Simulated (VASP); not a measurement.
# Vibrations of BiTeI at several levels of theory

Aim: the vibrations of BiTeI at the zone centre, at several levels of theory. The starting structure is a computed structure from the Materials Project.

Method: Kohn-Sham DFT with plane waves and PAW; LDA, PBEsol and PBE, in VASP 6.6.1.

## 1. The structure

The structure is trigonal, space group P3m1 (No. 156). The conventional cell has a = 4.396 Å, b = 4.396 Å, c = 7.223 Å, α = 90.00°, β = 90.00°, γ = 120.00°. Bi has 3 Te at 3.05 Å and 3 I at 3.29 Å nearest. Nearest to I lie 3 Bi at 3.29 Å. Nearest to Te lie 3 Bi at 3.05 Å. Farther neighbours and most contacts between anions are not listed.

Coordinates:

```
Bi I Te
1.0
     4.39569    0.00000    0.00000
    -2.19784    3.80678    0.00000
     0.00000    0.00000    7.22272
Bi I Te
1 1 1
Direct
  0.00000 0.00000 0.92134
  0.33333 0.66667 0.21109
  0.66667 0.33333 0.68688
```

## 2. Modes with LDA

LDA, the lowest rung, knows the local density alone. The cell comes from a relaxation at this level, not shown (107.12 Å³).

Input file INCAR:

```
SYSTEM = BiTeI
PREC = Accurate
ENCUT = 450
EDIFF = 1E-08
NELM = 100
ISMEAR = 0
SIGMA = 0.03
LREAL = .FALSE.
ALGO = Normal
GGA = CA
NBANDS = 20
LORBIT = 11
LWAVE = .FALSE.
LCHARG = .FALSE.
KPAR = 2
IBRION = 8
LEPSILON = .TRUE.
ISIF = 2
```

Input file POSCAR:

```
BiTeI
1.0
    4.3032234047      0.0000000000      0.0000000000
   -2.1516117024      3.7267007866      0.0000000000
    0.0000000000      0.0000000000      6.6796109962
Bi I Te
1 1 1
Direct
    0.0000000000      0.0000000000      0.9210321768
    0.3333333333      0.6666666667      0.2321259669
    0.6666666667      0.3333333333      0.6661418463
```

Input file KPOINTS:

```
Automatic mesh
0
Gamma
8 8 4
0 0 0
```

The projector-augmented-wave data sets are Bi_d, I and Te (LDA family, release 64).

On the command line:

```bash
mpirun -np 2 vasp_std
```

What it wrote:

```text
[banner, memory and clock lines left out]
running    2 mpi-ranks, on    1 nodes
 distrk:  each k-point on    1 cores,    2 groups
 distr:  one band on    1 cores,    1 groups

 POSCAR found type information on POSCAR BiI Te
 POSCAR found :  3 types and       3 ions
 LDA part: xc-table for (Slater(with rela. corr.)+CA(PZ))
 , standard interpolation
 POSCAR, INCAR and KPOINTS ok, starting setup
 FFT: planning ... GRIDC
 FFT: planning ... GRID_SOFT
 FFT: planning ... GRID
 WAVECAR not read
 entering main loop
       N       E                     dE             d eps       ncg     rms          rms(c)
DAV:   1     0.206571148638E+03    0.20657E+03   -0.10943E+04  1400   0.121E+03
DAV:   2     0.695499657341E+01   -0.19962E+03   -0.19352E+03  1560   0.298E+02
DAV:   3    -0.109526324484E+02   -0.17908E+02   -0.17529E+02  1700   0.982E+01
DAV:   4    -0.115453411995E+02   -0.59271E+00   -0.59198E+00  1768   0.201E+01
DAV:   5    -0.115623919726E+02   -0.17051E-01   -0.17050E-01  1920   0.310E+00    0.563E+00
DAV:   6    -0.113840310239E+02    0.17836E+00   -0.62152E-01  1932   0.441E+00    0.400E+00
DAV:   7    -0.113765509263E+02    0.74801E-02   -0.10559E-01  1648   0.151E+00    0.134E+00
DAV:   8    -0.113755579190E+02    0.99301E-03   -0.92532E-03  1624   0.654E-01    0.353E-01
DAV:   9    -0.113754105253E+02    0.14739E-03   -0.12353E-03  1648   0.217E-01    0.118E-01
DAV:  10    -0.113754151873E+02   -0.46620E-05   -0.14198E-04  1632   0.640E-02    0.287E-02
DAV:  11    -0.113754172703E+02   -0.20830E-05   -0.13215E-05  2156   0.209E-02    0.137E-02
DAV:  12    -0.113754174973E+02   -0.22697E-06   -0.66778E-07  1668   0.472E-03    0.243E-03
DAV:  13    -0.113754174996E+02   -0.22524E-08   -0.68586E-08  1676   0.205E-03
   1 F= -.11375417E+02 E0= -.11375417E+02  d E =-.123095E-19
 Linear response reoptimize wavefunctions to high precision
DAV:   1    -0.113754175013E+02   -0.17549E-08   -0.28833E-08  1652   0.110E-03
DAV:   2    -0.113754175016E+02   -0.28649E-09   -0.20024E-09  1012   0.270E-04
DAV:   3    -0.113754175015E+02    0.79581E-10   -0.26917E-10   944   0.141E-04
 Linear response G [H, r] |phi>, progress :
  Direction:   1
       N       E                     dE             d eps       ncg     rms
RMM:   1    -0.655905336113E+02   -0.65591E+02    0.12038E+03  1643   0.237E+02
RMM:   2    -0.115295437901E+03   -0.49705E+02   -0.72006E+01  2471   0.502E+01
RMM:   3    -0.116824686840E+03   -0.15292E+01   -0.98212E+00  2720   0.156E+01
RMM:   4    -0.116864939928E+03   -0.40253E-01   -0.89110E-01  2943   0.594E+00
RMM:   5    -0.116856854382E+03    0.80855E-02   -0.13278E-01  2989   0.186E+00
RMM:   6    -0.116855063110E+03    0.17913E-02   -0.75930E-03  3007   0.751E-01
RMM:   7    -0.116855069031E+03   -0.59211E-05    0.67726E-03  3153   0.325E-01
RMM:   8    -0.116856247249E+03   -0.11782E-02   -0.10973E-03  3160   0.149E-01
RMM:   9    -0.116856168265E+03    0.78984E-04   -0.12580E-03  3216   0.600E-02
RMM:  10    -0.116856144241E+03    0.24023E-04    0.96960E-05  3193   0.266E-02
RMM:  11    -0.116856159902E+03   -0.15661E-04    0.74313E-05  3175   0.139E-02
RMM:  12    -0.116856153916E+03    0.59861E-05    0.29868E-04  2963   0.756E-03
RMM:  13    -0.116856156873E+03   -0.29562E-05   -0.41228E-05  2880   0.465E-03
RMM:  14    -0.116856158195E+03   -0.13224E-05    0.13451E-04  2761   0.350E-03
RMM:  15    -0.116856159541E+03   -0.13463E-05   -0.30796E-04  2677   0.300E-03
RMM:  16    -0.116856158730E+03    0.81162E-06   -0.20766E-04  2581   0.271E-03
RMM:  17    -0.116856158804E+03   -0.74585E-07   -0.16958E-04  2500   0.259E-03
RMM:  18    -0.116856161105E+03   -0.23010E-05   -0.88776E-05  2467   0.251E-03
RMM:  19    -0.116856161331E+03   -0.22541E-06   -0.32439E-04  2437   0.247E-03
 Linear response G [H, r] |phi>, progress :
  Direction:   2
       N       E                     dE             d eps       ncg     rms
RMM:   1    -0.663378559598E+02   -0.66338E+02    0.11740E+03  1644   0.236E+02
RMM:   2    -0.115314316547E+03   -0.48976E+02   -0.83501E+01  2465   0.500E+01
RMM:   3    -0.115665950558E+03   -0.35163E+00   -0.91002E+00  2697   0.156E+01
RMM:   4    -0.115714415576E+03   -0.48465E-01   -0.69096E-01  2944   0.606E+00
RMM:   5    -0.115725796552E+03   -0.11381E-01   -0.10249E-01  2957   0.188E+00
RMM:   6    -0.115727849995E+03   -0.20534E-02   -0.17694E-02  2999   0.772E-01
RMM:   7    -0.115728076982E+03   -0.22699E-03   -0.37675E-03  3109   0.336E-01
RMM:   8    -0.115728126960E+03   -0.49978E-04   -0.23130E-04  3152   0.166E-01
RMM:   9    -0.115728154391E+03   -0.27431E-04   -0.10715E-03  3166   0.715E-02
RMM:  10    -0.115728142999E+03    0.11392E-04    0.17144E-03  3210   0.321E-02
RMM:  11    -0.115728144823E+03   -0.18240E-05    0.36503E-04  3129   0.164E-02
RMM:  12    -0.115728140494E+03    0.43284E-05    0.13929E-04  2987   0.959E-03
RMM:  13    -0.115728139784E+03    0.70990E-06    0.67712E-06  2893   0.551E-03
RMM:  14    -0.115728157345E+03   -0.17560E-04   -0.23111E-04  2791   0.388E-03
RMM:  15    -0.115728160387E+03   -0.30423E-05   -0.20726E-04  2664   0.315E-03
RMM:  16    -0.115728158716E+03    0.16713E-05   -0.30166E-04  2571   0.280E-03
RMM:  17    -0.115728158787E+03   -0.70832E-07   -0.10299E-04  2542   0.262E-03
RMM:  18    -0.115728159224E+03   -0.43716E-06   -0.25193E-04  2498   0.252E-03
[...]
RMM:  14    -0.355134224767E+00   -0.19806E-07   -0.63414E-10  2873   0.882E-05    0.394E-06
RMM:  15    -0.355134243367E+00   -0.18601E-07    0.53397E-09  2856   0.714E-05    0.130E-06
RMM:  16    -0.355134246307E+00   -0.29404E-08   -0.60206E-09  2915   0.642E-05    0.517E-07
 first order change of Fermi-energy   0.75963E-01
 force on displaced ion       1 direction 3 :   0.000  -0.000  -8.786
 Born effective charge ion    1 direction 3 :   0.000   0.000   1.942
 Linear response progress:
  Degree of freedom:   3/  6
       N       E                     dE             d eps       ncg     rms          rms(c)
RMM:   1    -0.812832102274E-01   -0.81283E-01    0.55912E-02 12026   0.104E+00
RMM:   2    -0.807165497216E-01    0.56666E-03   -0.22600E-03  8954   0.256E-01    0.369E-02
RMM:   3    -0.808196331482E-01   -0.10308E-03   -0.30090E-04 10490   0.106E-01    0.323E-02
RMM:   4    -0.808547960520E-01   -0.35163E-04   -0.59635E-05 10624   0.378E-02    0.219E-02
RMM:   5    -0.808820155588E-01   -0.27220E-04   -0.56826E-06 10525   0.117E-02    0.102E-02
RMM:   6    -0.809055311170E-01   -0.23516E-04   -0.81689E-07 10446   0.532E-03    0.169E-03
RMM:   7    -0.809072777855E-01   -0.17467E-05    0.65161E-07 10701   0.172E-03    0.440E-04
RMM:   8    -0.809085516210E-01   -0.12738E-05   -0.19066E-06 11089   0.702E-04    0.187E-04
RMM:   9    -0.809087079846E-01   -0.15636E-06   -0.12861E-06 11205   0.294E-04    0.965E-05
RMM:  10    -0.809086287443E-01    0.79240E-07    0.81638E-07 10704   0.134E-04    0.404E-05
RMM:  11    -0.809085219943E-01    0.10675E-06    0.18226E-07 11399   0.666E-05    0.599E-06
RMM:  12    -0.809085220123E-01   -0.17974E-10    0.31743E-08 11006   0.421E-05    0.462E-06
 first order change of Fermi-energy   0.18021E-03
 force on displaced ion       2 direction 1 :  -1.685  -0.000  -0.000
 Born effective charge ion    2 direction 1 :  -2.864   0.000   0.000
 Linear response progress:
  Degree of freedom:   4/  6
       N       E                     dE             d eps       ncg     rms          rms(c)
RMM:   1    -0.988586227624E-01   -0.98859E-01    0.68065E-02  3143   0.108E+00
RMM:   2    -0.980998607318E-01    0.75876E-03   -0.26525E-03  2570   0.259E-01    0.718E-02
RMM:   3    -0.980874048653E-01    0.12456E-04   -0.41292E-04  2738   0.114E-01    0.627E-02
RMM:   4    -0.981166363619E-01   -0.29231E-04   -0.51900E-05  2628   0.402E-02    0.378E-02
RMM:   5    -0.981387300776E-01   -0.22094E-04   -0.13049E-05  2751   0.192E-02    0.666E-03
RMM:   6    -0.981338019432E-01    0.49281E-05   -0.84892E-07  2757   0.516E-03    0.417E-03
RMM:   7    -0.981265695522E-01    0.72324E-05   -0.26795E-07  2646   0.192E-03    0.120E-03
RMM:   8    -0.981282742004E-01   -0.17046E-05   -0.82786E-07  2727   0.717E-04    0.230E-04
RMM:   9    -0.981285297920E-01   -0.25559E-06    0.25871E-07  2612   0.355E-04    0.523E-05
RMM:  10    -0.981285221818E-01    0.76102E-08    0.42790E-07  3047   0.169E-04    0.315E-05
RMM:  11    -0.981284759239E-01    0.46258E-07   -0.59838E-08  2767   0.821E-05    0.128E-05
RMM:  12    -0.981284945395E-01   -0.18616E-07   -0.51459E-08  3057   0.474E-05    0.295E-06
RMM:  13    -0.981284874932E-01    0.70462E-08    0.32685E-10  2830   0.354E-05    0.125E-06
 first order change of Fermi-energy   0.61334E+00
 force on displaced ion       2 direction 3 :   0.000  -0.000  -3.348
 Born effective charge ion    2 direction 3 :   0.000  -0.000  -2.088
 Linear response progress:
  Degree of freedom:   5/  6
       N       E                     dE             d eps       ncg     rms          rms(c)
RMM:   1    -0.480423049831E-01   -0.48042E-01    0.34002E-02 12005   0.933E-01
RMM:   2    -0.471628273806E-01    0.87948E-03   -0.19242E-03  9027   0.242E-01    0.549E-02
RMM:   3    -0.472018291032E-01   -0.39002E-04   -0.23745E-04 10539   0.887E-02    0.412E-02
RMM:   4    -0.472348804591E-01   -0.33051E-04   -0.29137E-05 10711   0.378E-02    0.103E-02
RMM:   5    -0.472450652930E-01   -0.10185E-04   -0.28080E-06 10951   0.113E-02    0.305E-03
RMM:   6    -0.472402615733E-01    0.48037E-05   -0.62036E-07 10263   0.384E-03    0.614E-04
RMM:   7    -0.472398091192E-01    0.45245E-06   -0.52382E-07 11122   0.143E-03    0.345E-04
RMM:   8    -0.472396263851E-01    0.18273E-06    0.11900E-08 10732   0.666E-04    0.734E-05
RMM:   9    -0.472397138363E-01   -0.87451E-07    0.19451E-07 11539   0.225E-04    0.520E-05
RMM:  10    -0.472397057496E-01    0.80867E-08   -0.17551E-07 11127   0.734E-05    0.973E-06
RMM:  11    -0.472397215240E-01   -0.15774E-07   -0.77594E-08 11384   0.370E-05    0.335E-06
RMM:  12    -0.472397141706E-01    0.73534E-08   -0.11447E-07 10211   0.260E-05    0.439E-07
RMM:  13    -0.472397191629E-01   -0.49923E-08   -0.11289E-07  7264   0.213E-05    0.178E-07
RMM:  14    -0.472397168655E-01    0.22974E-08   -0.10207E-07  6173   0.190E-05    0.740E-08
 first order change of Fermi-energy  -0.10501E-03
 force on displaced ion       3 direction 1 :  -4.088  -0.000   0.000
 Born effective charge ion    3 direction 1 :  -2.657  -0.001  -0.000
 Linear response progress:
  Degree of freedom:   6/  6
       N       E                     dE             d eps       ncg     rms          rms(c)
RMM:   1    -0.608919284408E-01   -0.60892E-01    0.38729E-02  3167   0.989E-01
RMM:   2    -0.593414765832E-01    0.15505E-02   -0.20773E-03  2476   0.220E-01    0.599E-02
RMM:   3    -0.591971694481E-01    0.14431E-03   -0.26248E-04  2763   0.947E-02    0.594E-02
RMM:   4    -0.591519764256E-01    0.45193E-04   -0.29394E-05  2750   0.323E-02    0.377E-02
RMM:   5    -0.591105204806E-01    0.41456E-04   -0.22713E-05  2580   0.237E-02    0.756E-03
RMM:   6    -0.591107384778E-01   -0.21800E-06   -0.10744E-06  2514   0.734E-03    0.513E-03
RMM:   7    -0.591083002471E-01    0.24382E-05   -0.22252E-07  2759   0.325E-03    0.112E-03
RMM:   8    -0.591088519236E-01   -0.55168E-06    0.49168E-07  2682   0.125E-03    0.391E-04
RMM:   9    -0.591087566103E-01    0.95313E-07   -0.12576E-07  2783   0.590E-04    0.202E-04
RMM:  10    -0.591088221894E-01   -0.65579E-07   -0.15382E-07  2961   0.238E-04    0.876E-05
RMM:  11    -0.591088715264E-01   -0.49337E-07   -0.66320E-08  2727   0.103E-04    0.926E-06
RMM:  12    -0.591088673850E-01    0.41413E-08   -0.62348E-08  3030   0.469E-05    0.114E-05
 first order change of Fermi-energy  -0.69275E+00
 force on displaced ion       3 direction 3 :   0.000   0.000  -6.608
 Born effective charge ion    3 direction 3 :   0.000  -0.000   0.127
 Born effective charges drift removed
 Linear response finished
```

The job ended after 23 min (2 MPI ranks of Intel Xeon Platinum 8488C (Sapphire Rapids), shared host; peak memory 1.5 GiB; 45 min of CPU time).

The logs omit lines about the potential files and the build; timing stands in the text.

(Continued in part 2 of 3.)

[Lines on the potential files, build, host, timing and source positions are cut from VASP's logs without a mark.]

[Logs are printed without paths, hosts, clocks, repeated set-up lines and the standing remarks that a program may print on its own settings, such as how far it seeks lower states.]

[Hosts, paths, dates, database ids (printed as entryN), source tags and the programs' standing remarks are cut or masked in the printed files.]
